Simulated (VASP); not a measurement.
## SbAs: equation of state with LDA

The system is SbAs.

```
CELL_PARAMETERS angstrom
2.02050 1.16654 3.47569
-2.02050 1.16654 3.47569
0.00000 -2.33307 3.47569
ATOMIC_POSITIONS crystal
Sb 0.76603 0.76603 0.76603
As 0.23397 0.23397 0.23397
```

The cell is a database's computed one.

```
Program                : VASP 6.6.1
Task                   : equation of state
Functional             : LDA
Potentials or basis    : VASP PAW LDA potentials, release 64 (Sb, As)
Cutoff                 : 520 eV
k mesh                 : 8 × 8 × 8
Occupations            : fermi-dirac, width 0.05 eV
Spin                   : no spin polarisation
Ladder                 : gaps
Further INCAR settings : ALGO = Normal; EDIFF = 1e-06
```

- Equilibrium volume: 24.56 Å³/atom
- Bulk modulus at fixed shape and positions: 74 GPa
- Pressure derivative of the bulk modulus: 4.4 (rough: it moves with the points fitted)

Energy against volume, from the lowest point:
```tsv
volume (Å³/atom)	energy (meV/atom)
23.593	9.46
24.085	2.19
24.577	0.00
25.068	2.36
25.560	8.80
```

All runs of the series together: 84 s on 1 thread of Intel(R) Xeon(R) Platinum 8375C CPU @ 2.90GHz (Ice Lake), with other jobs on the host.

Caveat: the cell was scaled at fixed shape and fractional positions, which overstates the stiffness of a crystal with free parameters, most of all of layers and chains. The run has no spin-orbit coupling, so splittings on Sb are missing.
